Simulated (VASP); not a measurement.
# BeNi (Pm-3m) in VASP: notebook, part 2 of 2

VASP 6.6.1.

## (3) Elastic constants, PBEsol

This run uses another cell than the first one, of 8.34 Å³/atom.

File INCAR:

```
SYSTEM = BeNi
PREC = Accurate
ENCUT = 600
EDIFF = 1E-8
ISMEAR = -1
SIGMA = 0.08
LREAL = .False.
LASPH = .True.
NELM = 100
ALGO = Normal
ISIF = 3
LWAVE = .False.
LCHARG = .False.
GGA = PS
NBANDS = 13
IBRION = 6
NFREE = 2
POTIM = 0.015
NSW = 1
```

File KPOINTS:

```
regular mesh
0
Gamma
  18 18 18
  0 0 0
```

File POSCAR:

```
BeNi
1.0
    2.5551967499      0.0000000000      0.0000000000
    0.0000000000      2.5551967499      0.0000000000
    0.0000000000      0.0000000000      2.5551967499
Be Ni
1 1
Direct
    0.0000000000      0.0000000000      0.0000000000
    0.5000000000      0.5000000000      0.5000000000
```

Potentials or basis: VASP PAW PBE potentials, release 64 (Be, Ni).

The run is started by

```console
> cat potpaw_PBE.64/Be/POTCAR potpaw_PBE.64/Ni/POTCAR > POTCAR
> mpirun -np 1 vasp_std > vasp.out
```

OUTCAR:

```text
SYSTEM = BeNi
   PREC = Accurate
   ENCUT = 600
   EDIFF = 1E-8
   ISMEAR = -1
   LREAL = .False.
   LASPH = .True.
   NELM = 100
   ISIF = 3
   GGA = PS
   IBRION = 6
   NFREE = 2
   POTIM = 0.015
   NSW = 1

 ion  position               nearest neighbor table
   1  0.000  0.000  0.000-   2 2.21   2 2.21   2 2.21   2 2.21   2 2.21   2 2.21   2 2.21   2 2.21

   2  0.500  0.500  0.500-   1 2.21   1 2.21   1 2.21   1 2.21   1 2.21   1 2.21   1 2.21   1 2.21

  LATTYP: Found a simple cubic cell.
 ALAT       =     2.5551967499

  Lattice vectors:

 A1 = (   2.5551967499,   0.0000000000,   0.0000000000)
 A2 = (   0.0000000000,   2.5551967499,   0.0000000000)
 A3 = (   0.0000000000,   0.0000000000,   2.5551967499)

Analysis of symmetry for initial positions (statically):
=====================================================================
 Subroutine PRICEL returns:
 Original cell was already a primitive cell.

 Routine SETGRP: Setting up the symmetry group for a
 simple cubic supercell.

 Subroutine GETGRP returns: Found 48 space group operations
 (whereof 48 operations were pure point group operations)
 out of a pool of 48 trial point group operations.

The static configuration has the point symmetry O_h .

Analysis of symmetry for dynamics (positions and initial velocities):
=====================================================================
 Subroutine PRICEL returns:
 Original cell was already a primitive cell.

 Routine SETGRP: Setting up the symmetry group for a
 simple cubic supercell.

 Subroutine GETGRP returns: Found 48 space group operations
 (whereof 48 operations were pure point group operations)
 out of a pool of 48 trial point group operations.

The dynamic configuration has the point symmetry O_h .

 Subroutine INISYM returns: Found 48 space group operations
 (whereof 48 operations are pure point group operations),
 and found     1 'primitive' translations

----------------------------------------------------------------------------------------

                                     Primitive cell

  volume of cell :      16.6830

  direct lattice vectors                    reciprocal lattice vectors
     2.555196750  0.000000000  0.000000000     0.391359296  0.000000000  0.000000000
     0.000000000  2.555196750  0.000000000     0.000000000  0.391359296  0.000000000
     0.000000000  0.000000000  2.555196750     0.000000000  0.000000000  0.391359296

  length of vectors
     2.555196750  2.555196750  2.555196750     0.391359296  0.391359296  0.391359296

  position of ions in fractional coordinates (direct lattice)
     0.000000000  0.000000000  0.000000000
     0.500000000  0.500000000  0.500000000

  ion indices of the primitive-cell ions
   primitive index   ion index
                 1           1
                 2           2
[... 300 lines left out ...]
--------------------------------------- Ionic step       17  -------------------------------------------

 number of electron      12.0000008 magnetization

 Free energy of the ion-electron system (eV)
  ---------------------------------------------------
  ext. energy  EPLUGINS =         0.00000000
  ---------------------------------------------------
  free energy    TOTEN  =       -11.11227490 eV

  energy without entropy =      -11.09394145  energy(sigma->0) =      -11.10310817

 E-fermi :   9.6439     XC(G=0): -12.8219

 val. band max:        9.6404444687   @ k =   0.5000   0.2778   0.1111
 cond. band min:       9.6460114195   @ k =   0.1111   0.0000   0.5000
 fundamental gap:      0.0055669508
 Fermi energy:         9.6439285153

 k-point     1 :       0.0000    0.0000    0.0000
  band No.  band energies     occupation
      1      -1.0817      2.00000
      2       5.7900      2.00000
      3       5.7901      2.00000
      4       8.2493      2.00000
      5       8.2494      2.00000
      6       8.2494      2.00000
      7      16.7838      0.00000
      8      16.7838      0.00000
      9      16.7861      0.00000
     10      24.2893      0.00000
     11      24.2915      0.00000
     12      31.3834      0.00000
     13      38.8895      0.00000
[... 354 lines left out ...]
  band No.  band energies     occupation
      1       1.3011      2.00000
      2       5.5844      2.00000
      3       6.1922      2.00000
      4       7.2946      2.00000
      5       7.4234      2.00000
      6       8.2117      2.00000
      7      10.9595      0.00000
      8      18.4091      0.00000
      9      20.0861      0.00000
     10      25.7773      0.00000
     11      26.8226      0.00000
     12      29.9486      0.00000
     13      30.2817      0.00000

 [... further k-points ...]
[... 5 lines left out ...]
  --------------------------------------------------------------------------------------
  -------------------------------------------------------------------------------------
  Total        0.7463202      0.7494349      0.7494349      0.0000000     -0.0000000      0.0000000
  in kB       71.6741815     71.9733033     71.9733033      0.0000000     -0.0000000      0.0000000
  external PRESSURE =      71.8735960 kB  Pullay stress =       0.0000000 kB
[... 17 lines left out ...]
  FREE ENERGIE OF THE ION-ELECTRON SYSTEM (eV)
  ---------------------------------------------------
  free  energy   TOTEN  =       -11.1122749034 eV

  energy  without entropy=      -11.0939414456  energy(sigma->0) =      -11.10310817

 INTERNAL STRAIN TENSORS FROM STRAINED CELLS
 ============================================

 INTERNAL STRAIN TENSOR FOR ION    1 for displacements in x,y,z  (eV/Angst):
          X           Y           Z          XY          YZ          ZX
  --------------------------------------------------------------------------------
  x     0.00000     0.00000     0.00000     0.00000     0.00000    -0.00000
  y     0.00000     0.00000     0.00000     0.00000     0.00000     0.00000
  z     0.00000     0.00000     0.00000     0.00000     0.00000     0.00000

 INTERNAL STRAIN TENSORS FROM DISPLACED ATOMS
 ============================================

 INTERNAL STRAIN TENSOR FOR ION    1 for displacements in x,y,z  (eV/Angst):
          X           Y           Z          XY          YZ          ZX
  --------------------------------------------------------------------------------
  x     0.00000     0.00000     0.00000     0.00000     0.00000     0.00000
  y     0.00000     0.00000     0.00000     0.00000     0.00000     0.00000
  z     0.00000     0.00000     0.00000     0.00000     0.00000     0.00000

 INTERNAL STRAIN TENSOR FOR ION    2 for displacements in x,y,z  (eV/Angst):
          X           Y           Z          XY          YZ          ZX
  --------------------------------------------------------------------------------
  x     0.00000     0.00000     0.00000     0.00000     0.00000     0.00000
  y     0.00000     0.00000     0.00000     0.00000     0.00000     0.00000
  z     0.00000     0.00000     0.00000     0.00000     0.00000     0.00000

 Eigenvectors and eigenvalues of the dynamical matrix
 ----------------------------------------------------

   1 f  =   15.802537 THz    99.290268 2PiTHz  527.115895 cm-1    65.354012 meV
             X         Y         Z           dx          dy          dz
      0.000000  0.000000  0.000000     0.000000    0.931002    0.000000
      1.277598  1.277598  1.277598    -0.000000   -0.365014    0.000000
[... 21 lines left out ...]
   6 f/i=    0.002550 THz     0.016019 2PiTHz    0.085044 cm-1     0.010544 meV
             X         Y         Z           dx          dy          dz
      0.000000  0.000000  0.000000     0.010606    0.364860    0.000000
      1.277598  1.277598  1.277598     0.027052    0.930609    0.000000

--------------------------------------------------------------------------------------------------------

 ELASTIC MODULI CONTR FROM IONIC RELAXATION (kBar)
 Direction    XX          YY          ZZ          XY          YZ          ZX
 --------------------------------------------------------------------------------
 XX           0.0000      0.0000      0.0000      0.0000      0.0000      0.0000
 YY           0.0000      0.0000      0.0000      0.0000      0.0000      0.0000
 ZZ           0.0000      0.0000      0.0000      0.0000      0.0000      0.0000
 XY           0.0000      0.0000      0.0000      0.0000      0.0000      0.0000
 YZ           0.0000      0.0000      0.0000      0.0000      0.0000      0.0000
 ZX           0.0000      0.0000      0.0000      0.0000      0.0000      0.0000
 --------------------------------------------------------------------------------

 TOTAL ELASTIC MODULI (kBar)
 Direction    XX          YY          ZZ          XY          YZ          ZX
 --------------------------------------------------------------------------------
 XX        2710.0909   1923.1575   1923.1575     -0.0000      0.0000     -0.0000
 YY        1923.1575   2710.0909   1923.1575      0.0000     -0.0000      0.0000
 ZZ        1923.1575   1923.1575   2710.0909     -0.0000      0.0000      0.0000
 XY          -0.0000      0.0000     -0.0000   1630.2187      0.0000      0.0000
 YZ           0.0000     -0.0000      0.0000      0.0000   1630.2187      0.0000
 ZX          -0.0000      0.0000      0.0000      0.0000      0.0000   1630.2187
 --------------------------------------------------------------------------------
```

OSZICAR:

```text
N       E                     dE             d eps       ncg     rms          rms(c)
DAV:   1     0.408727632522E+02    0.40873E+02   -0.66207E+03  5837   0.133E+03
[... 193 lines left out ...]
DAV:   2    -0.111129397145E+02   -0.80319E-03   -0.17878E-02 15135   0.149E+00    0.166E-01
DAV:   3    -0.111125830092E+02    0.35671E-03   -0.24575E-03 18294   0.636E-01    0.129E-01
DAV:   4    -0.111122912394E+02    0.29177E-03   -0.86308E-04 18865   0.330E-01    0.277E-02
DAV:   5    -0.111122760373E+02    0.15202E-04   -0.39584E-05 19642   0.732E-02    0.790E-03
DAV:   6    -0.111122748927E+02    0.11446E-05   -0.38111E-06 16856   0.180E-02    0.116E-03
DAV:   7    -0.111122749045E+02   -0.11793E-07   -0.92068E-08 17092   0.291E-03    0.515E-04
DAV:   8    -0.111122749034E+02    0.10596E-08   -0.19394E-09 10610   0.427E-04
  17 F= -.11112275E+02 E0= -.11103108E+02  d E =-.183335E-01
```

stdout:

```text
POSCAR found type information on POSCAR BeNi
 POSCAR found :  2 types and       2 ions
 scaLAPACK will be used
 -----------------------------------------------------------------------------
|                                                                             |
|                                                                             |
|     You enforced a specific xc type in the INCAR file but a different       |
|     I HOPE YOU KNOW WHAT YOU ARE DOING!                                     |
|                                                                             |
[... 33 lines left out ...]
 Finite differences progress:
 bond charge predicted
 Finite differences progress:
 bond charge predicted
 Finite differences progress:
 bond charge predicted
 Finite differences progress:
 bond charge predicted
 Finite differences progress:
 bond charge predicted
 Finite differences progress:
```

It took 14 min on 1 thread of Intel Xeon 6975P-C (Granite Rapids), shared host; peak memory 0.82 GiB.

What came out:

```yaml
Elastic_constants_C11_C12_C44: 278, 199, 163 GPa
Voigt_bulk_modulus: 226 GPa
Highest_phonon_frequency_at_Γ: 527 cm⁻¹
```

Phonon frequencies in cm⁻¹ (negative: imaginary):
```tsv
q point	frequencies
(0.000, 0.000, 0.000)	0 0 0 527 527 527
```

Elastic tensor in Voigt notation (GPa, in the Cartesian axes of the cell as first typed):
```
278 199 199   0   0   0
199 278 199   0   0   0
199 199 278   0   0   0
  0   0   0 163   0   0
  0   0   0   0 163   0
  0   0   0   0   0 163
```

Clamped-ion elastic tensor (GPa):
```
278 199 199   0   0   0
199 278 199   0   0   0
199 199 278   0   0   0
  0   0   0 163   0   0
  0   0   0   0 163   0
  0   0   0   0   0 163
```

On the elastic constants: the cell is under a pressure of 7.2 GPa, the mean of the first three numbers on the first "in kB" line of OUTCAR. That line isn't among those quoted here. By the convention of its IBRION = 6 tables, VASP leaves the pressure out of the nine constants of the upper-left block (C11, C12, …, C33). The slopes of stress against strain, which give the moduli and decide stability, include it. So 7.2 GPa was added to those nine, and the others, such as C44, are unchanged. That makes C11 278 GPa in place of 271, and the Voigt bulk modulus 226 GPa in place of 219. The table in the OUTCAR excerpt is as VASP printed it.

Caveat: the cell is under stress, which shifts elastic constants; the PAW data sets were made with another functional, which shifts forces and pressure a little. Spin polarisation is off, so any magnetic state and its effect on volume and gap are missing.
